For the band gap of indium antimonide, spin-orbit coupling shifts the result by about as much as the gap itself, so no functional should be judged without it. With it, HSE06 gives 0.22 eV, about 0.05 eV of it due to a coarse mesh, and the TB-mBJ potential 0.17 eV, against 0.235 eV from low-temperature experiments; without it, both give about 0.4 eV. Either is a sound level to start from, but neither result can be taken at face value: the cell used is too large, which lowers the gap, and a rough estimate, not yet tested by a run, puts both too high at the measured cell.

The measured values come from "Band gap reduction in InNxSb1-x alloys: Optical absorption, k · P modeling, and density functional theory" (2016, doi:10.1063/1.4963836). Infrared transmission shows where a crystal begins to absorb, which in InSb marks the direct gap at Γ. The paper reports a gap falling from 0.174 eV in InSb at room temperature as nitrogen is added. Whether that starting value was itself measured there is unclear: the plotted room-temperature points begin with nitrogen-bearing films, whose transmission was divided by that of bare InSb. The 0.235 eV is taken from earlier work and extrapolated to 0 K, with no error stated; the paper also measured InSb at 4 K, but plots that gap without giving its number in the text. The extrapolated value is the proper target for nuclei at rest, and the paper likewise sets its calculations beside low-temperature data. Zero-point motion remains, lowering the measured gap by perhaps 0.02 eV (recalled); excitons matter only at the meV level.

The runs used VASP 6.6.1 on the perfect zinc-blende crystal, in a cell relaxed with PBEsol. LDA and PBE are the inexpensive baseline, expected to close so small a gap; r2SCAN should open it somewhat. TB-mBJ is a potential designed for gaps at semilocal cost. HSE06 adds screened exact exchange, while PBE0 leaves the exchange unscreened and should overshoot. Spin-orbit coupling raises the valence top by about a third of the split-off energy, here roughly a quarter of an eV, as much as the gap itself.

| quantity | level | computed | measured | computed − measured | CPU time in min (processor) |
| --- | --- | --- | --- | --- | --- |
| Direct gap at Γ (300 K); Direct gap at Γ (0 K) (eV) | LDA at the PBEsol cell | 0.00 | 0.174; 0.235 | −0.17 (−100.0 %); −0.24 (−100.0 %) | 2.9 (Xeon 6975P) |
|  | PBE at the PBEsol cell | 0.00 |  | −0.17 (−100.0 %); −0.24 (−100.0 %) | 2.9 (Xeon 6975P) |
|  | PBE+SOC at the PBEsol cell | 0.00 |  | −0.17 (−100.0 %); −0.24 (−100.0 %) | 19 (Xeon 6975P) |
|  | r2SCAN at the PBEsol cell | 0.12 |  | −0.053 (−30.7 %); −0.11 (−48.7 %) | 12 (Xeon 6975P) |
|  | TB-mBJ at the PBEsol cell | 0.39 |  | +0.21 (+123.5 %); +0.15 (+65.5 %) | 6.1 (Xeon 6975P) |
|  | TB-mBJ+SOC at the PBEsol cell | 0.17 |  | −0.009 (−5.1 %); −0.070 (−29.7 %) | 41 (Xeon 6975P) |
|  | HSE06 at the PBEsol cell, 6×6×6 mesh | 0.41 |  | +0.23 (+133.2 %); +0.17 (+72.6 %) | 34 (EPYC 9R45) |
|  | HSE06+SOC at the PBEsol cell, 4×4×4 mesh | 0.22 |  | +0.042 (+24.1 %); −0.019 (−8.1 %) | 120 (Xeon 8375C) |
|  | PBE0 at the PBEsol cell, 6×6×6 mesh | 0.95 |  | +0.77 (+443.1 %); +0.71 (+302.1 %) | 28 (EPYC 9R45) |
| Spin-orbit split-off energy at Γ (eV) | TB-mBJ+SOC at the PBEsol cell | 0.69 | 0.803 | −0.11 (−13.7 %) | 41 (Xeon 6975P) |
|  | HSE06+SOC at the PBEsol cell, 4×4×4 mesh | 0.73 |  | −0.074 (−9.2 %) | 120 (Xeon 8375C) |

The zeros for LDA, PBE and PBE+SOC are not merely small gaps. The conduction level has evidently sunk below the valence top, leaving a degenerate level partly filled: at Γ a single level lies 0.48 eV below the top in LDA and 0.30 eV in PBE, where r2SCAN, TB-mBJ and the hybrids without coupling have none within 10 eV. Its character was not analysed, but read as a negative gap it makes the real error two to three times the listed 0.24 eV. The r2SCAN gap of 0.12 eV lacks spin-orbit coupling and would be expected to close with it in this cell. PBE0 would stay far too high even after such a correction. The hybrids ran on coarser meshes than the 10×10×10 of the other levels, and PBE0 falls from 1.07 eV on a 4×4×4 mesh to 0.95 eV on 6×6×6, but an excess as large as the one that remains is unlikely to come from the mesh alone.

The TB-mBJ pair shares one mesh, and its gap drops by 0.22 eV, close to a third of its 0.69 eV splitting. The HSE06 gap drops by only 0.19 eV, where a third of 0.73 eV would be 0.24 eV. The missing 0.05 eV comes almost wholly from the mesh, 6×6×6 without spin-orbit coupling and 4×4×4 with it: a further HSE06 run without the coupling on the 4×4×4 mesh gives 0.45 eV, and from there the drop is 0.24 eV. On the 6×6×6 mesh, HSE06+SOC would thus be expected near 0.17 eV, no closer to experiment than TB-mBJ+SOC; its lead in the table is mostly an effect of the coarse mesh.

The cell matters more. PBEsol gives a = 6.521 Å, against a usual 6.48 Å (recalled), so the volume is about 2 % too large. The gap of InSb falls steeply on expansion, by very roughly 0.07 eV per per cent of volume (recalled). At the measured cell, TB-mBJ with spin-orbit coupling would then be expected near 0.3 eV, and HSE06 near 0.35 eV on the 4×4×4 mesh or near 0.3 eV on the 6×6×6 mesh. Both would lie above experiment rather than below it: the miss of TB-mBJ would change sign but hardly size, while the small one listed for HSE06 would grow. That is an argument, not a result; runs at 6.48 Å on one common mesh would settle it. TB-mBJ+SOC's near-match to the room-temperature value is accidental, since the calculation contains no thermal motion.

The relaxation has a weakness of its own: PBEsol makes the crystal metallic, yet the mesh and narrow smearing were chosen for a semiconductor, and the total energies printed by the run give no bound on the resulting error. Zone-centre optical modes would probably be softened by up to a few per cent, though none is used here. The computed optical spectrum is too spiky for peaks to be read, so the gaps come from the levels at Γ.

The HSE06 run with spin-orbit coupling starts from PBE orbitals.

Input file:

```
=== INCAR.step1 ===
  ALGO = Normal
  EDIFF = 1E-5
  ENCUT = 520
  GGA = PE
  GGA_COMPAT = F
  ISIF = 2
  ISMEAR = 0
  KPAR = 4
  LASPH = T
  LCHARG = F
  LORBIT = 11
  LREAL = F
  LSORBIT = T
  LWAVE = T
  MAGMOM = 0 0 0 0 0 0
  NELM = 80
  PREC = Accurate
  SIGMA = 0.03
=== INCAR.step2 ===
  ALGO = Normal
  EDIFF = 1E-6
  ENCUT = 520
  GGA = PE
  GGA_COMPAT = F
  HFSCREEN = 0.2
  ISIF = 2
  ISMEAR = 0
  ISTART = 1
  KPAR = 4
  LASPH = T
  LCHARG = F
  LHFCALC = T
  LORBIT = 11
  LREAL = F
  LSORBIT = T
  LWAVE = F
  MAGMOM = 0 0 0 0 0 0
  NELM = 80
  PREC = Accurate
  PRECFOCK = Fast
  SIGMA = 0.03
=== KPOINTS ===
k-points
0
Gamma
  4 4 4
=== KPOINTS_OPT (laid for the last step alone) ===
explicit points
6
Reciprocal
 0.0000000000  0.0000000000  0.0000000000 1
 0.3750000000  0.3750000000  0.7500000000 1
 0.5000000000  0.5000000000  0.5000000000 1
 0.6250000000  0.2500000000  0.6250000000 1
 0.5000000000  0.2500000000  0.7500000000 1
 0.5000000000  0.0000000000  0.5000000000 1
=== POSCAR ===
InSb
1.0
    0.0000000000      3.2603245811      3.2603245811
    3.2603245811      0.0000000000      3.2603245811
    3.2603245811      3.2603245811      0.0000000000
  In              Sb
     1     1
Direct
     0.0000000000000000    0.0000000000000000    0.0000000000000000
     0.2500000000000000    0.2500000000000000    0.2500000000000000
=== PAW datasets ===
In_d Sb (PBE set)
[the cell comes from an earlier relaxation]
```

Run as:

```
cp INCAR.step1 INCAR
mpirun -np 4 vasp_ncl > vasp.out
cp INCAR.step2 INCAR
mpirun -np 4 vasp_ncl > vasp.out
```

Printed output ([...] marks what is left out):

```
--- OSZICAR ---
N       E                     dE             d eps       ncg     rms          rms(c)
[...]
DAV:  14    -0.845975478816E+01   -0.13760E-05   -0.41574E-08   260   0.238E-03    0.256E-02
DAV:  15    -0.845975566717E+01   -0.87901E-06   -0.22154E-08   260   0.179E-03
   1 F= -.84597557E+01 E0= -.84597557E+01  d E =-.175229E-08  mag=     0.0000    -0.0000    -0.0000
--- OUTCAR ---
 Subroutine INISYM returns: Found 24 space group operations
 Found     10 irreducible k-points:
   k-points           NKPTS =     10   k-points in BZ     NKDIM =     64   number of bands    NBANDS=     26
[...]
 Fermi energy:         4.8579918175
[...]
 val. band max:        4.7486141597   @ k =   0.0000   0.0000   0.0000
 cond. band min:       4.9646305568   @ k =   0.0000   0.0000   0.0000
 fundamental gap:      0.2160163971
[...]
 magnetization (x)
# of ion       s       p       d       tot
    1        0.000  -0.000  -0.000  -0.000
    2        0.000  -0.000  -0.000  -0.000
tot          0.000  -0.000  -0.000  -0.000
[...]
[levels in eV at the symmetry points, from vasprun.xml: the highest filled | the lowest empty]
  Γ     4.0194   4.0194   4.7486   4.7486   4.7486   4.7486  |   4.9646   4.9646   7.8958   7.8958
  K    -1.7011  -1.5992   1.1613   1.2984   2.4893   2.5065  |   6.7509   6.7723   8.8803   8.9933
  L    -1.4750  -1.4750   3.2182   3.2182   3.6776   3.6776  |   5.6708   5.6708   8.9621   8.9621
  U    -1.7011  -1.5992   1.1613   1.2984   2.4893   2.5065  |   6.7509   6.7723   8.8803   8.9933
  W    -1.7354  -1.6178   1.3392   1.6363   1.6404   1.7266  |   8.5812   8.9346   9.1644   9.2030
  X    -1.8021  -1.8021   2.0324   2.0324   2.2033   2.2033  |   6.4669   6.4669   6.4687   6.4687
  valence top 4.7486, conduction bottom 4.9646 over the mesh and all further points
```

Time: 30 min of wall time (2 h of CPU time) on 4 MPI ranks of Intel Xeon Platinum 8375C at 2.90GHz (Ice Lake), shared host; peak memory 0.48 GiB.

`LSORBIT = T` and the program `vasp_ncl` switch on the coupling; `LHFCALC = T` with `HFSCREEN = 0.2` makes the second step HSE06. The energy changes by less than 10⁻⁶ eV in the last iteration. In the Γ line, four equal levels at 4.7486 eV lie below two at 4.9646 eV, the normal order, and their distance is the gap. The pair at 4.0194 eV gives the split-off energy.

That energy comes out low at both levels, against an earlier measured value of 0.803 eV cited in the paper. The paper's own HSE06 calculation, with spin-orbit coupling and 31.0 % exact exchange, gives 800 meV, and a gap of 231 meV. The larger exchange fraction may widen the splitting, but the mesh, the cutoff and the antimony dataset (4d shell in the valence there, in the core here) differ too, the paper does not state its lattice constant for InSb, and the cause remains open. Repeating the present run with 31 % would isolate the exchange. The paper's gap also bears on the estimate for the measured cell: more exchange normally opens the gap, yet 231 meV lies below the 0.3 eV or more expected there with less exchange. A larger cell in the paper's calculation could explain this, but so could an error in the estimate, which therefore stays unconfirmed.

Spin-orbit coupling raised the CPU time of TB-mBJ about sevenfold on the same processor and mesh. For hybrids, the time grows steeply with the number of k-points, so a mesh test should be budgeted from the start.

For InAs, GaSb and other narrow-gap III–V crystals, the procedure carries over: include spin-orbit coupling, use the measured cell, test the mesh and compare with low-temperature data. The size of the shift does not: it follows the split-off energy and is far smaller in nitrides. Nor does the closeness found here, or an exchange fraction of 31 %, carry over without a fresh test. In HgTe, a zero gap with inverted bands is the real state, not a failure of the functional.
